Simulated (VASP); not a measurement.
# HgS: electric field gradients, part 2 of 4

Wanted: the field gradients at the nuclei of HgS. The cell has space group P3_221, a computed entry that need not be the common form of this compound. The start is a computed cell from the Materials Project.

VASP 6.6.1, plane waves and PAW; the level of theory is named at each step.

So far. Step 2 (Relaxation): At PBEsol, with these data sets, the largest force is down to 0.0039 eV/Å.

## (3) Local probes at LDA

This step: LDA; plane waves and PAW (Hg, S) (VASP 6.6.1).

Field gradients probe the charge near the nuclei, so LASPH is on and the cutoff is at least 1.4 times the default of the data sets; this run is at LDA.

Input file INCAR:

```
SYSTEM = HgS
PREC = Accurate
ENCUT = 400
EDIFF = 1E-07
NELM = 100
ISMEAR = -1
SIGMA = 0.05
LREAL = .FALSE.
ALGO = Normal
GGA = CA
NBANDS = 33
LORBIT = 11
LWAVE = .FALSE.
LCHARG = .FALSE.
KPAR = 2
LEFG = .TRUE.
ICORELEVEL = 1
LASPH = .TRUE.
```

Input file POSCAR:

```
HgS
1.0
    4.4307081365      0.0000000000      0.0000000000
   -2.2153540683      3.8371058030      0.0000000000
    0.0000000000      0.0000000000      9.7455910000
Hg S
3 3
Direct
    0.2310625660      0.0000000000      0.6666666700
    0.7689374340      0.7689374340      0.0000000000
    0.0000000000      0.2310625660      0.3333333300
    0.5525781370      0.0000000000      0.1666666700
    0.4474218630      0.4474218630      0.5000000000
    0.0000000000      0.5525781370      0.8333333300
```

Input file KPOINTS:

```
Automatic mesh
0
Gamma
9 9 4
0 0 0
```

The projector-augmented-wave data sets are Hg and S (PBE family, release 64).

The run is started by

```sh
$ mpirun -np 2 vasp_std
```

Output:

```text
[banner, memory and clock lines left out]
running    2 mpi-ranks, on    1 nodes
 distrk:  each k-point on    1 cores,    2 groups
 distr:  one band on    1 cores,    1 groups

 POSCAR found type information on POSCAR HgS
 POSCAR found :  2 types and       6 ions
 [... a notice as in an earlier step ...]

 LDA part: xc-table for (Slater(with rela. corr.)+CA(PZ))
 , standard interpolation
 POSCAR, INCAR and KPOINTS ok, starting setup
 FFT: planning ... GRIDC
 FFT: planning ... GRID_SOFT
 FFT: planning ... GRID
 WAVECAR not read
 entering main loop
       N       E                     dE             d eps       ncg     rms          rms(c)
DAV:   1     0.334500487310E+03    0.33450E+03   -0.21841E+04  2838   0.119E+03
DAV:   2     0.130121804513E+01   -0.33320E+03   -0.32428E+03  3196   0.316E+02
DAV:   3    -0.192735139278E+02   -0.20575E+02   -0.20452E+02  3425   0.766E+01
DAV:   4    -0.195478770461E+02   -0.27436E+00   -0.27396E+00  3228   0.910E+00
DAV:   5    -0.195525321314E+02   -0.46551E-02   -0.46532E-02  3460   0.120E+00    0.153E+01
DAV:   6    -0.175385335168E+02    0.20140E+01   -0.58582E+00  3680   0.231E+01    0.118E+01
DAV:   7    -0.175527507794E+02   -0.14217E-01   -0.15760E+00  3302   0.575E+00    0.531E+00
DAV:   8    -0.175223235709E+02    0.30427E-01   -0.16630E-01  3199   0.317E+00    0.956E-01
DAV:   9    -0.175172381281E+02    0.50854E-02   -0.25349E-02  3181   0.136E+00    0.158E-01
DAV:  10    -0.175173976973E+02   -0.15957E-03   -0.18543E-03  3226   0.220E-01    0.139E-01
DAV:  11    -0.175173948696E+02    0.28277E-05   -0.46698E-04  3251   0.166E-01    0.381E-02
DAV:  12    -0.175173817995E+02    0.13070E-04   -0.80880E-05  3206   0.733E-02    0.131E-02
DAV:  13    -0.175173822219E+02   -0.42243E-06   -0.33752E-06  3376   0.104E-02    0.672E-03
DAV:  14    -0.175173820514E+02    0.17047E-06   -0.70297E-07  3199   0.608E-03    0.198E-03
DAV:  15    -0.175173820526E+02   -0.12315E-08   -0.11523E-07  1584   0.173E-03
ion   1
     0.0000000    -0.0000000     9.0982167    -2.3558549    -0.0000000     4.5814651
     0.0000680    -0.0000000     9.0982166    -2.3558549    -0.0000000     4.5814650
     0.0000937    -0.0000000     9.0982164    -2.3558549    -0.0000000     4.5814649
     0.0001290    -0.0000000     9.0982162    -2.3558548    -0.0000000     4.5814648
     0.0001777    -0.0000000     9.0982158    -2.3558547    -0.0000000     4.5814646

     0.0000000    -0.0000001  -533.1569361   145.3207341     0.0000000  -280.1267297
     0.0000680    -0.0000001  -531.8407918   144.9670283     0.0000000  -279.4472572
     0.0000937    -0.0000001  -531.2048511   144.7960734     0.0000000  -279.1190420
     0.0001290    -0.0000001  -530.2303044   144.5340637     0.0000000  -278.6161268
     0.0001777    -0.0000001  -528.7433906   144.1342573     0.0000000  -277.8488910

ion   2
     0.0000000     3.9676651    -4.5491083    -2.3558549     7.8792868    -2.2907325
     0.0000680     3.9676651    -4.5491083    -2.3558549     7.8792867    -2.2907325
     0.0000937     3.9676650    -4.5491082    -2.3558549     7.8792866    -2.2907325
     0.0001290     3.9676649    -4.5491081    -2.3558548     7.8792864    -2.2907324
     0.0001777     3.9676647    -4.5491079    -2.3558547     7.8792860    -2.2907323

     0.0000000  -242.5968642   266.5784680   145.3207341  -461.7274508   140.0633647
     0.0000680  -242.0084238   265.9203959   144.9670283  -460.5876364   139.7236285
     0.0000937  -241.7241811   265.6024255   144.7960734  -460.0368956   139.5595209
     0.0001290  -241.2886437   265.1151522   144.5340637  -459.1929135   139.3080633
     0.0001777  -240.6241981   264.3716953   144.1342573  -457.9052083   138.9244454

ion   3
     0.0000000    -3.9676651    -4.5491083    -2.3558549    -7.8792868    -2.2907325
     0.0000680    -3.9676651    -4.5491083    -2.3558549    -7.8792867    -2.2907325
     0.0000937    -3.9676650    -4.5491082    -2.3558549    -7.8792866    -2.2907325
     0.0001290    -3.9676649    -4.5491081    -2.3558548    -7.8792864    -2.2907324
     0.0001777    -3.9676647    -4.5491079    -2.3558547    -7.8792860    -2.2907323

     0.0000000   242.5968640   266.5784680   145.3207341   461.7274508   140.0633647
     0.0000680   242.0084237   265.9203959   144.9670283   460.5876364   139.7236285
     0.0000937   241.7241809   265.6024255   144.7960735   460.0368956   139.5595209
     0.0001290   241.2886435   265.1151522   144.5340637   459.1929135   139.3080633
     0.0001777   240.6241979   264.3716953   144.1342573   457.9052083   138.9244454

ion   4
     0.0000000    -0.0000000    -6.0479344    -2.0640230     0.0000000    -3.8593747
     0.0000369    -0.0000000    -6.0479343    -2.0640230     0.0000000    -3.8593747
     0.0000508    -0.0000000    -6.0479343    -2.0640230     0.0000000    -3.8593747
     0.0000700    -0.0000000    -6.0479343    -2.0640230     0.0000000    -3.8593746
     0.0000964    -0.0000000    -6.0479342    -2.0640229     0.0000000    -3.8593746

     0.0000000    -0.0000000  -101.5239782   -35.9737335     0.0000000   -63.1193257
     0.0000369    -0.0000000  -101.5236858   -35.9736296     0.0000000   -63.1191444
     0.0000508    -0.0000000  -101.5235082   -35.9735665     0.0000000   -63.1190342
     0.0000700    -0.0000000  -101.5232130   -35.9734616     0.0000000   -63.1188510
     0.0000964    -0.0000000  -101.5227262   -35.9732886     0.0000000   -63.1185490

ion   5
     0.0000000    -3.3423165     3.0239672    -2.0640230    -5.2376648     1.9296873
     0.0000369    -3.3423165     3.0239672    -2.0640230    -5.2376648     1.9296873
     0.0000508    -3.3423165     3.0239672    -2.0640230    -5.2376647     1.9296873
     0.0000700    -3.3423165     3.0239671    -2.0640230    -5.2376647     1.9296873
     0.0000964    -3.3423164     3.0239671    -2.0640229    -5.2376646     1.9296873

     0.0000000   -54.6629396    50.7619891   -35.9737335   -87.9223442    31.5596629
     0.0000369   -54.6627825    50.7618429   -35.9736296   -87.9220910    31.5595722
     0.0000508   -54.6626871    50.7617541   -35.9735665   -87.9219372    31.5595171
     0.0000700   -54.6625284    50.7616065   -35.9734616   -87.9216815    31.5594255
     0.0000964   -54.6622669    50.7613631   -35.9732886   -87.9212600    31.5592745

ion   6
     0.0000000     3.3423165     3.0239672    -2.0640230     5.2376648     1.9296873
     0.0000369     3.3423165     3.0239672    -2.0640230     5.2376648     1.9296873
     0.0000508     3.3423165     3.0239672    -2.0640230     5.2376647     1.9296873
     0.0000700     3.3423165     3.0239671    -2.0640230     5.2376647     1.9296873
     0.0000964     3.3423164     3.0239671    -2.0640229     5.2376646     1.9296873

     0.0000000    54.6629395    50.7619891   -35.9737335    87.9223442    31.5596629
     0.0000369    54.6627825    50.7618429   -35.9736296    87.9220910    31.5595722
     0.0000508    54.6626870    50.7617541   -35.9735665    87.9219372    31.5595171
     0.0000700    54.6625284    50.7616065   -35.9734616    87.9216815    31.5594255
     0.0000964    54.6622669    50.7613631   -35.9732886    87.9212600    31.5592745

   1 F= -.17517382E+02 E0= -.17517382E+02  d E =-.214531E-08
```

Elapsed: 34 s, on 2 MPI ranks of Intel Xeon 6975P-C (Granite Rapids), shared host; peak memory 0.51 GiB; 66 s of CPU time.

From OUTCAR (step 3):

```text
 Found     43 irreducible k-points:

   k-points           NKPTS =     43   k-points in BZ     NKDIM =     43   number of bands    NBANDS=     33

   NELECT =      54.0000    total number of electrons

 the core state eigenenergies are
   1-  1s -83141.8985  2s -14729.4875  2p -12696.9177  3s  -3492.1938  3p  -2905.2364
       3d  -2288.9633  4s   -764.5252  4p   -572.1569  4d   -344.2570  4f    -91.5973
       5s   -113.6718  5p    -61.9655
   2-  1s -83141.8985  2s -14729.4875  2p -12696.9177  3s  -3492.1938  3p  -2905.2364
       3d  -2288.9633  4s   -764.5252  4p   -572.1569  4d   -344.2570  4f    -91.5973
       5s   -113.6718  5p    -61.9655
   3-  1s -83141.8985  2s -14729.4875  2p -12696.9177  3s  -3492.1938  3p  -2905.2364
       3d  -2288.9633  4s   -764.5252  4p   -572.1569  4d   -344.2570  4f    -91.5973
       5s   -113.6718  5p    -61.9655
   4-  1s  -2397.9760  2s   -204.0239  2p   -148.7987
   5-  1s  -2397.9760  2s   -204.0239  2p   -148.7987
   6-  1s  -2397.9760  2s   -204.0239  2p   -148.7987

 E-fermi :   1.5552

 k-point     1 :       0.0000    0.0000    0.0000
  band No.  band energies     occupation
    ...
     23      -0.6330      2.00000
     24      -0.6330      2.00000
     25       0.5220      2.00000
     26       0.5855      2.00000
     27       0.5855      2.00000
     28       2.3524      0.00000
     29       3.9648      0.00000
     30       3.9648      0.00000
     31       5.2136      0.00000
     32       5.2136      0.00000
    ...

 k-point     2 :       0.1111    0.0000    0.0000
  band No.  band energies     occupation
    ...
     23      -0.6659      2.00000
     24      -0.4567      2.00000
     25       0.3180      2.00000
     26       0.4305      2.00000
     27       0.5720      2.00000
     28       2.4787      0.00000
     29       4.1714      0.00000
     30       4.2498      0.00000
     31       4.9251      0.00000
     32       5.1428      0.00000
    ...

  Total       -3.2585678     -3.2585678     -3.6989677      0.0000000      0.0000000      0.0000000
  in kB      -31.5102785    -31.5102785    -35.7689361      0.0000000      0.0000000      0.0000000
  external PRESSURE =     -32.9298310 kB  Pullay stress =       0.0000000 kB

 POSITION                                       TOTAL-FORCE (eV/Angst)
 -----------------------------------------------------------------------------------
      1.02377      0.00000      6.49706        -0.001847     -0.000000     -0.000000
      1.70347      2.95049      0.00000         0.000924      0.001600      0.000000
     -0.51189      0.88661      3.24853         0.000924     -0.001600      0.000000
      2.44831      0.00000      1.62427         0.073077      0.000000      0.000000
      0.99120      1.71681      4.87280        -0.036539     -0.063287      0.000000
     -1.22416      2.12030      8.12133        -0.036539      0.063287     -0.000000
 -----------------------------------------------------------------------------------
    total drift:                               -0.000006      0.000042     -0.000000

  FREE ENERGIE OF THE ION-ELECTRON SYSTEM (eV)
  ---------------------------------------------------
  free  energy   TOTEN  =       -17.5173820526 eV

  energy  without entropy=      -17.5173820505  energy(sigma->0) =      -17.51738205

 Electric field gradients after diagonalization (V/A^2)
 (convention: |V_zz| > |V_xx| > |V_yy|)
----------------------------------------------------------------------
 ion       V_xx      V_yy      V_zz     asymmetry (V_yy - V_xx)/ V_zz
----------------------------------------------------------------------
   1     397.506   383.520  -781.026       0.018
   2     397.504   383.521  -781.025       0.018
   3     397.506   383.520  -781.026       0.018
   4     106.910    46.325  -153.234       0.395
   5     106.910    46.324  -153.234       0.395
   6     106.910    46.325  -153.234       0.395
----------------------------------------------------------------------

 total charge
# of ion       s       p       d       tot
------------------------------------------
    1        0.810   0.342   9.336  10.489
    2        0.810   0.342   9.336  10.489
    3        0.810   0.342   9.336  10.489
    4        1.343   2.270   0.000   3.613
    5        1.343   2.270   0.000   3.613
    6        1.343   2.270   0.000   3.613
--------------------------------------------------
tot          6.461   7.836  28.009  42.306

[... 6 parts as in an earlier step ...]

[... 6 further parts left out ...]
```

These are scalar-relativistic Kohn-Sham levels of the ground state, with no core hole, so they are not binding energies. The atoms bear forces, and field gradients depend strongly on their positions. The PAW data sets were made with PBE, though LDA sets exist; this is a small mismatch.

This step gave:

* free energy (TOTEN): -17.52 eV
* Fermi energy: 1.555 eV
* pressure: -3.293 GPa

The two shallowest core shells; atoms whose shallowest level rounds to another's at 0.01 eV are left out. Core levels, by row:

```
atom  shell  level below the valence-band top (eV)
 Hg1     4f                                  92.22
 Hg1     5p                                  62.59
  S4     2s                                  204.6
  S4     2p                                  149.4
```

Electric field gradients, by row:

| atom | Vxx (V/Å²) | Vyy (V/Å²) | Vzz (V/Å²) | asymmetry |
| --- | --- | --- | --- | --- |
| Hg1 | 397.5 | 383.5 | -781 | 0.018 |
| Hg2 | 397.5 | 383.5 | -781 | 0.018 |
| Hg3 | 397.5 | 383.5 | -781 | 0.018 |
| S4 | 106.9 | 46.33 | -153.2 | 0.395 |
| S5 | 106.9 | 46.32 | -153.2 | 0.395 |
| S6 | 106.9 | 46.33 | -153.2 | 0.395 |

The largest gradient is -781.0 V/Å², at Hg1.

[end of part 2 of 4]

[Lines on the potential files, build, host, timing and source positions are cut from VASP's logs without a mark.]

[Logs are printed without paths, hosts, clocks, repeated set-up lines and the standing remarks that a program may print on its own settings, such as how far it seeks lower states.]

[Hosts, paths, dates, database ids (printed as entryN), source tags and the programs' standing remarks are cut or masked in the printed files.]
